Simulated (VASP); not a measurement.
# Cs2TlInF6 (Fm-3m) in VASP: notebook

The runs below take Cs2TlInF6 through single point, with PBEsol.

Program: VASP 6.6.1. These are calculated values, not measurements. Logs are shortened: lines on timing, memory, paths and dates and some standing lists are left out, and cuts for length are marked.

### 1 The cell of the first run

Symmetry: Fm-3m, No. 225, cubic system. The conventional cell has a = 9.425 Å, b = 9.425 Å, c = 9.425 Å, α = 90.00°, β = 90.00°, γ = 90.00°. Cs (site symmetry -43m) has 12 F at 3.35 Å and 4 Tl at 4.08 Å and 4 In at 4.08 Å within 4.4 Å. Tl (site symmetry m-3m) has 6 F at 2.66 Å within 3.5 Å. In (site symmetry m-3m) has 6 F at 2.06 Å within 2.7 Å. F (site symmetry 4mm) has 1 In at 2.06 Å and 1 Tl at 2.66 Å within 2.7 Å.

### 2 Single point, PBEsol (atoms displaced along a vibrational mode)

Contents of INCAR:

```
  ALGO = Normal
  EDIFF = 1E-6
  ENCUT = 520
  GGA = PS
  ISIF = 2
  ISMEAR = 0
  LASPH = True
  LCHARG = False
  LREAL = False
  LWAVE = False
  NBANDS = 54
  NELM = 60
  PREC = Accurate
  SIGMA = 0.05
```

Contents of KPOINTS:

```
k-points
0
Gamma
  4 4 4
```

Contents of POSCAR:

```
Cs2TlInF6
1.0
    0.0000000000      4.7126951059      4.7126951059
    4.7126951059      0.0000000000      4.7126951059
    4.7126951059      4.7126951059      0.0000000000
Cs Tl In F
2 1 1 6
Direct
    0.7500000000      0.7500000000      0.7500000000
    0.2500000000      0.2500000000      0.2500000000
    0.0000000000      0.0000000000      0.0000000000
    0.5000000000      0.5000000000      0.5000000000
    0.7181024701      0.2818975299      0.2818975299
    0.2818975299      0.2818975299      0.7181024701
    0.2818975299      0.7181024701      0.7181024701
    0.2818975299      0.7181024701      0.2818975299
    0.7181024701      0.2818975299      0.7181024701
    0.7181024701      0.7181024701      0.2818975299
```

Potentials or basis: VASP PAW PBE potentials, release 64 (Cs_sv, Tl_d, In_d, F).

Launch:

```
> cat potpaw_PBE.64/Cs_sv/POTCAR potpaw_PBE.64/Tl_d/POTCAR potpaw_PBE.64/In_d/POTCAR potpaw_PBE.64/F/POTCAR > POTCAR
> mpirun -np 1 vasp_std > vasp.out
```

OUTCAR:

```text
EDIFF = 1E-6
   ENCUT = 520
   GGA = PS
   ISIF = 2
   ISMEAR = 0
   LASPH = True
   LREAL = False
   NELM = 60
   PREC = Accurate

 ion  position               nearest neighbor table
   1  0.750  0.750  0.750-
   2  0.250  0.250  0.250-
   3  0.000  0.000  0.000-   5 2.66   6 2.66   7 2.66   8 2.66   9 2.66  10 2.66
   4  0.500  0.500  0.500-   5 2.06   6 2.06   7 2.06   8 2.06   9 2.06  10 2.06
   5  0.718  0.282  0.282-   4 2.06   3 2.66
   6  0.282  0.282  0.718-   4 2.06   3 2.66
   7  0.282  0.718  0.718-   4 2.06   3 2.66
   8  0.282  0.718  0.282-   4 2.06   3 2.66
   9  0.718  0.282  0.718-   4 2.06   3 2.66
  10  0.718  0.718  0.282-   4 2.06   3 2.66

  LATTYP: Found a face centered cubic cell.
 ALAT       =     9.4253902118

  Lattice vectors:

 A1 = (   0.0000000000,   4.7126951059,   4.7126951059)
 A2 = (   4.7126951059,   0.0000000000,   4.7126951059)
 A3 = (   4.7126951059,   4.7126951059,   0.0000000000)

Analysis of symmetry for initial positions (statically):
=====================================================================
 Subroutine PRICEL returns:
 Original cell was already a primitive cell.

 Routine SETGRP: Setting up the symmetry group for a
 face centered cubic supercell.

 Subroutine GETGRP returns: Found 48 space group operations
 (whereof 48 operations were pure point group operations)
 out of a pool of 48 trial point group operations.

The static configuration has the point symmetry O_h .

Analysis of symmetry for dynamics (positions and initial velocities):
=====================================================================
 Subroutine PRICEL returns:
 Original cell was already a primitive cell.

 Routine SETGRP: Setting up the symmetry group for a
 face centered cubic supercell.

 Subroutine GETGRP returns: Found 48 space group operations
 (whereof 48 operations were pure point group operations)
 out of a pool of 48 trial point group operations.

The dynamic configuration has the point symmetry O_h .

 Subroutine INISYM returns: Found 48 space group operations
 (whereof 48 operations are pure point group operations),
 and found     1 'primitive' translations

----------------------------------------------------------------------------------------

                                     Primitive cell

  volume of cell :     209.3332

  direct lattice vectors                    reciprocal lattice vectors
     0.000000000  4.712695106  4.712695106    -0.106096403  0.106096403  0.106096403
     4.712695106  0.000000000  4.712695106     0.106096403 -0.106096403  0.106096403
     4.712695106  4.712695106  0.000000000     0.106096403  0.106096403 -0.106096403

  length of vectors
     6.664757334  6.664757334  6.664757334     0.183764361  0.183764361  0.183764361

  position of ions in fractional coordinates (direct lattice)
     0.750000000  0.750000000  0.750000000
     0.250000000  0.250000000  0.250000000
     0.000000000  0.000000000  0.000000000
     0.500000000  0.500000000  0.500000000
     0.718102470  0.281897530  0.281897530
     0.281897530  0.281897530  0.718102470
     0.281897530  0.718102470  0.718102470
     0.281897530  0.718102470  0.281897530
     0.718102470  0.281897530  0.718102470
     0.718102470  0.718102470  0.281897530

  ion indices of the primitive-cell ions
   primitive index   ion index
                 1           1
                 2           2
                 3           3
                 4           4
                 5           5
                 6           6
                 7           7
                 8           8
                 9           9
                10          10

----------------------------------------------------------------------------------------

 KPOINTS: k-points

Automatic generation of k-mesh.
 Grid dimensions read from file:
 generate k-points for:    4    4    4

 Generating k-lattice:

  Cartesian coordinates                     Fractional coordinates (reciprocal lattice)
    -0.026524101  0.026524101  0.026524101     0.250000000  0.000000000  0.000000000
     0.026524101 -0.026524101  0.026524101     0.000000000  0.250000000  0.000000000
     0.026524101  0.026524101 -0.026524101     0.000000000  0.000000000  0.250000000

  Length of vectors
     0.045941090  0.045941090  0.045941090

  Shift w.r.t. Gamma in fractional coordinates (k-lattice)
     0.000000000  0.000000000  0.000000000

 Subroutine IBZKPT returns following result:
 ===========================================

 Found      8 irreducible k-points:

 Following reciprocal coordinates:
            Coordinates               Weight
  0.000000  0.000000  0.000000      1.000000
  0.250000  0.000000  0.000000      8.000000
  0.500000  0.000000  0.000000      4.000000
  0.250000  0.250000  0.000000      6.000000
  0.500000  0.250000  0.000000     24.000000
 -0.250000  0.250000  0.000000     12.000000
  0.500000  0.500000  0.000000      3.000000
 -0.250000  0.500000  0.250000      6.000000
   k-points           NKPTS =      8   k-points in BZ     NKDIM =      8   number of bands    NBANDS=     54
   number of dos      NEDOS =    301   number of ions     NIONS =     10
   total plane-waves  NPLWV = 125000
   dimension x,y,z NGX =    50 NGY =   50 NGZ =   50
   dimension x,y,z NGXF=   100 NGYF=  100 NGZF=  100
   ions per type =               2   1   1   6
   NGX,Y,Z   is equivalent  to a cutoff of  12.47, 12.47, 12.47 a.u.
   NGXF,Y,Z  is equivalent  to a cutoff of  24.94, 24.94, 24.94 a.u.
 SYSTEM =  unknown system
   PREC   = accura    normal or accurate (medium, high low for compatibility)
   ISTART =      0    job   : 0-new  1-cont  2-samecut
   ICHARG =      2    charge: 1-file 2-atom 10-const
   ISPIN  =      1    spin polarized calculation?
   LNONCOLLINEAR =      F non collinear calculations
   LSORBIT =      F    spin-orbit coupling
   LASPH  =      T    aspherical Exc in radial PAW
   ENCUT  =  520.0 eV  38.22 Ry    6.18 a.u.  12.39 12.39 12.39*2*pi/ulx,y,z
   NELM   =     60;   NELMIN=  2; NELMDL= -5     # of ELM steps
   EDIFF  = 0.1E-05   stopping-criterion for ELM
   LREAL  =      F    real-space projection
   EDIFFG = 0.1E-04   stopping-criterion for IOM
   NSW    =      0    number of steps for IOM
   IBRION =     -1    ionic relax: 0-MD 1-quasi-New 2-CG
   NFREE  =      0    steps in history (QN), initial steepest desc. (CG)
   ISIF   =      2    stress and relaxation
   ISYM   =      2    0-nonsym 1-usesym 2-fastsym
   POTIM  = 0.5000    time-step for ionic-motion
   TEBEG  =    0.0;   TEEND  =   0.0 temperature during run
   PSTRESS=    0.0 pullay stress
   NELECT =      86.0000    total number of electrons
   NUPDOWN=      -1.0000    fix difference up-down
   EMIN   =  10.00;   EMAX   =-10.00  energy-range for DOS
   EFERMI =   0.00;   METHOD = LEGACY
   ISMEAR =     0;   SIGMA  =   0.05  broadening in eV -4-tet -1-fermi 0-gaus
   EFERMI_NEDOS =   21; number of points for ismear=-14 and -15
   IALGO  =     38    algorithm
   IMIX   =      4    mixing-type and parameters
     AMIX     =   0.40;   BMIX     =  1.00
     AMIX_MAG =   1.60;   BMIX_MAG =  1.00
  volume/ion in A,a.u.               =      20.93       141.26
  Fermi-wavevector in a.u.,A,eV,Ry     =   1.217012  2.299820 20.151847  1.481119
  Thomas-Fermi vector in A             =   2.352347
   LORBIT       =      0    0 simple, 1 ext, 2 COOP (PROOUT), +10 PAW based schemes
   GGA     = PS    functional components
   LHFCALC =     F    Hartree Fock is set to
   AEXX    =    0.0000 exact exchange contribution
   IVDW    =     0    specifies the selected vdW correction
   LEPSILON=     F    determine dielectric tensor
   LRPA    =     F    only Hartree local field effects (RPA)
 non-spin polarized calculation
 Gauss-broadening in eV      SIGMA  =   0.05
  energy-cutoff  :      520.00
  volume of cell :      209.33
 maximum number of plane-waves:      5673
 NGX is ok and might be reduce to    50
   NGX = 25   NGY = 25   NGZ = 25

 number of electron      86.0000027 magnetization

 Free energy of the ion-electron system (eV)
  ---------------------------------------------------
  ext. energy  EPLUGINS =         0.00000000
  ---------------------------------------------------
  free energy    TOTEN  =       -44.33504847 eV

  energy without entropy =      -44.33504847  energy(sigma->0) =      -44.33504847

 E-fermi :   0.7356     XC(G=0):  -9.0338

 val. band max:        0.5069833348   @ k =   0.5000   0.5000   0.0000
 cond. band min:       4.6350478249   @ k =   0.5000   0.0000   0.0000
 fundamental gap:      4.1280644901
 Fermi energy:         0.7356205568

 k-point     1 :       0.0000    0.0000    0.0000
  band No.  band energies     occupation
      1     -20.9470      2.00000
      2     -20.6322      2.00000
      3     -20.6322      2.00000
      4     -20.5641      2.00000
      5     -20.5641      2.00000
      6     -20.5641      2.00000
[... 46 lines left out ...]
     53       9.1378      0.00000
     54       9.7740      0.00000

 k-point     2 :       0.2500    0.0000    0.0000
  band No.  band energies     occupation
      1     -20.9248      2.00000
      2     -20.6338      2.00000
      3     -20.6338      2.00000
      4     -20.5816      2.00000
      5     -20.5628      2.00000
      6     -20.5628      2.00000
[... 46 lines left out ...]
     53       8.8722      0.00000
     54       9.6173      0.00000

 k-point     3 :       0.5000    0.0000    0.0000
  band No.  band energies     occupation
      1     -20.9000      2.00000
      2     -20.6352      2.00000
      3     -20.6352      2.00000
      4     -20.6023      2.00000
      5     -20.5614      2.00000
      6     -20.5614      2.00000
[... 46 lines left out ...]
     53       8.5394      0.00000
     54       8.5394      0.00000

 k-point     4 :       0.2500    0.2500    0.0000
  band No.  band energies     occupation
      1     -20.9190      2.00000
      2     -20.6409      2.00000
      3     -20.6314      2.00000
      4     -20.5760      2.00000
      5     -20.5652      2.00000
      6     -20.5652      2.00000
[... 46 lines left out ...]
     53       8.6588      0.00000
     54       9.3350      0.00000

 k-point     5 :       0.5000    0.2500    0.0000
  band No.  band energies     occupation
      1     -20.8957      2.00000
      2     -20.6477      2.00000
      3     -20.6331      2.00000
      4     -20.5851      2.00000
      5     -20.5679      2.00000
      6     -20.5638      2.00000
[... 46 lines left out ...]
     53       9.1443      0.00000
     54       9.3164      0.00000

 k-point     6 :      -0.2500    0.2500    0.0000
  band No.  band energies     occupation
      1     -20.9024      2.00000
      2     -20.6411      2.00000
      3     -20.6353      2.00000
      4     -20.5856      2.00000
      5     -20.5694      2.00000
      6     -20.5614      2.00000
[... 46 lines left out ...]
     53       8.9074      0.00000
     54       8.9232      0.00000

 k-point     7 :       0.5000    0.5000    0.0000
  band No.  band energies     occupation
      1     -20.8912      2.00000
      2     -20.6556      2.00000
      3     -20.6309      2.00000
      4     -20.5811      2.00000
      5     -20.5666      2.00000
      6     -20.5666      2.00000
[... 46 lines left out ...]
     53       9.0727      0.00000
     54       9.1401      0.00000

 k-point     8 :      -0.2500    0.5000    0.2500
  band No.  band energies     occupation
      1     -20.8887      2.00000
      2     -20.6525      2.00000
      3     -20.6334      2.00000
      4     -20.5736      2.00000
      5     -20.5736      2.00000
      6     -20.5694      2.00000
[... 46 lines left out ...]
     53       8.9606      0.00000
     54       9.4501      0.00000

------------------------ aborting loop because EDIFF is reached ----------------------------------------

  FORCE on cell =-STRESS in cart. coord.  units (eV):
  Direction    XX          YY          ZZ          XY          YZ          ZX
  --------------------------------------------------------------------------------------
  -------------------------------------------------------------------------------------
  Total        1.3843726      1.3843726      1.3843726      0.0000000     -0.0000000     -0.0000000
  in kB       10.5956001     10.5956001     10.5956001      0.0000000     -0.0000000     -0.0000000
  external PRESSURE =      10.5956001 kB  Pullay stress =       0.0000000 kB

 VOLUME and BASIS-vectors are now :
 -----------------------------------------------------------------------------
  energy-cutoff  :      520.00
  volume of cell :      209.33
      direct lattice vectors                 reciprocal lattice vectors
     0.000000000  4.712695106  4.712695106    -0.106096403  0.106096403  0.106096403
     4.712695106  0.000000000  4.712695106     0.106096403 -0.106096403  0.106096403
     4.712695106  4.712695106  0.000000000     0.106096403  0.106096403 -0.106096403

 POSITION                                       TOTAL-FORCE (eV/Angst)
 -----------------------------------------------------------------------------------
      7.06904      7.06904      7.06904         0.000000      0.000000     -0.000000
      2.35635      2.35635      2.35635        -0.000000     -0.000000     -0.000000
      0.00000      0.00000      0.00000         0.000000      0.000000     -0.000000
      4.71270      4.71270      4.71270         0.000000      0.000000      0.000000
      2.65699      4.71270      4.71270        -0.593631      0.000000      0.000000
      4.71270      4.71270      2.65699         0.000000      0.000000     -0.593631
      6.76840      4.71270      4.71270         0.593631      0.000000      0.000000
      4.71270      2.65699      4.71270         0.000000     -0.593631      0.000000
      4.71270      6.76840      4.71270         0.000000      0.593631      0.000000
      4.71270      4.71270      6.76840         0.000000      0.000000      0.593631
 -----------------------------------------------------------------------------------
    total drift:                               -0.000000      0.000000      0.000000

  FREE ENERGIE OF THE ION-ELECTRON SYSTEM (eV)
  ---------------------------------------------------
  free  energy   TOTEN  =       -44.3350484720 eV

  energy  without entropy=      -44.3350484720  energy(sigma->0) =      -44.33504847
```

It took 2.3 min on 1 thread of Intel Xeon Platinum 8488C (Sapphire Rapids), shared host; peak memory 0.39 GiB.

Results:

- Free energy: -44.3350 eV
- Pressure: 1.1 GPa
- Largest force: 0.594 eV/Å
- Band gap on the k mesh: 4.13 eV (least direct gap 4.78 eV)

Forces in eV/Å, atoms in the order of the input:
```
Cs   0.000  0.000  0.000
Cs   0.000  0.000  0.000
Tl   0.000  0.000  0.000
In   0.000  0.000  0.000
F   -0.594  0.000  0.000
F    0.000  0.000 -0.594
F    0.594  0.000  0.000
F    0.000 -0.594  0.000
F    0.000  0.594  0.000
F    0.000  0.000  0.594
```

Caveat: the cell differs from its parent crystal (atoms displaced along a vibrational mode); the PAW data sets were made with another functional, which shifts forces and pressure a little; spin-orbit coupling is left out, which moves the levels of the heavy elements. A k mesh can miss the band edges.

### 3 Single point, PBEsol (atoms displaced along a vibrational mode)

Contents of INCAR:

```
SYSTEM = Cs2TlInF6
PREC = Accurate ; ENCUT = 520
EDIFF = 1E-6 ; ISMEAR = 0
SIGMA = 0.05 ; LREAL = .False.
LASPH = .True. ; NELM = 60
ALGO = Normal ; ISIF = 2
LWAVE = .False. ; LCHARG = .True.
GGA = PS ; LELF = .True.
LVHAR = .True. ; NBANDS = 54
```

Contents of KPOINTS:

```
Automatic mesh
0
Gamma
  4 4 4
  0 0 0
```

Contents of POSCAR:

```
Cs2TlInF6
1.0
    0.0000000000      4.7126951059      4.7126951059
    4.7126951059      0.0000000000      4.7126951059
    4.7126951059      4.7126951059      0.0000000000
Cs Tl In F
2 1 1 6
Direct
    0.7500000000      0.7500000000      0.7500000000
    0.2500000000      0.2500000000      0.2500000000
    0.0000000000      0.0000000000      0.0000000000
    0.5000000000      0.5000000000      0.5000000000
    0.7324254845      0.2675745155      0.2675745155
    0.2675745155      0.2675745155      0.7324254845
    0.2675745155      0.7324254845      0.7324254845
    0.2675745155      0.7324254845      0.2675745155
    0.7324254845      0.2675745155      0.7324254845
    0.7324254845      0.7324254845      0.2675745155
```

Potentials or basis: VASP PAW PBE potentials, release 64 (Cs_sv, Tl_d, In_d, F).

Launch:

```
> cat potpaw_PBE.64/Cs_sv/POTCAR potpaw_PBE.64/Tl_d/POTCAR potpaw_PBE.64/In_d/POTCAR potpaw_PBE.64/F/POTCAR > POTCAR
> mpirun -np 1 vasp_std > vasp.out
```

Wall time 2.1 min (1 thread of Intel Xeon Platinum 8488C (Sapphire Rapids), shared host); peak memory 0.39 GiB.

It converged, with:

- Free energy: -43.9717 eV
- Pressure: -2.3 GPa
- Largest force: 1.295 eV/Å
- Band gap on the k mesh: 2.44 eV (least direct gap 2.86 eV)

Forces in eV/Å, atoms in the order of the input:
```
Cs   0.000  0.000  0.000
Cs   0.000  0.000  0.000
Tl   0.000  0.000  0.000
In   0.000  0.000  0.000
F    1.295  0.000  0.000
F    0.000  0.000  1.295
F   -1.295  0.000  0.000
F    0.000  1.295  0.000
F    0.000 -1.295  0.000
F    0.000  0.000 -1.295
```

Levels at points of the mesh, in eV from the valence-band top:
```tsv
k point	band 41	band 42	band 43	band 44	band 45	band 46
(0.00, 0.00, 0.00)	-2.60	-2.60	-1.89	3.77	4.55	4.55
(0.50, 0.00, 0.00)	-2.68	-2.68	-0.42	2.44	5.69	5.69
(0.50, 0.50, 0.00)	-2.67	-2.61	0.00	3.22	4.76	5.85
```

Caveat: the cell differs from its parent crystal (atoms displaced along a vibrational mode); the PAW data sets were made with another functional, which shifts forces and pressure a little; spin-orbit coupling is left out, which moves the levels of the heavy elements.
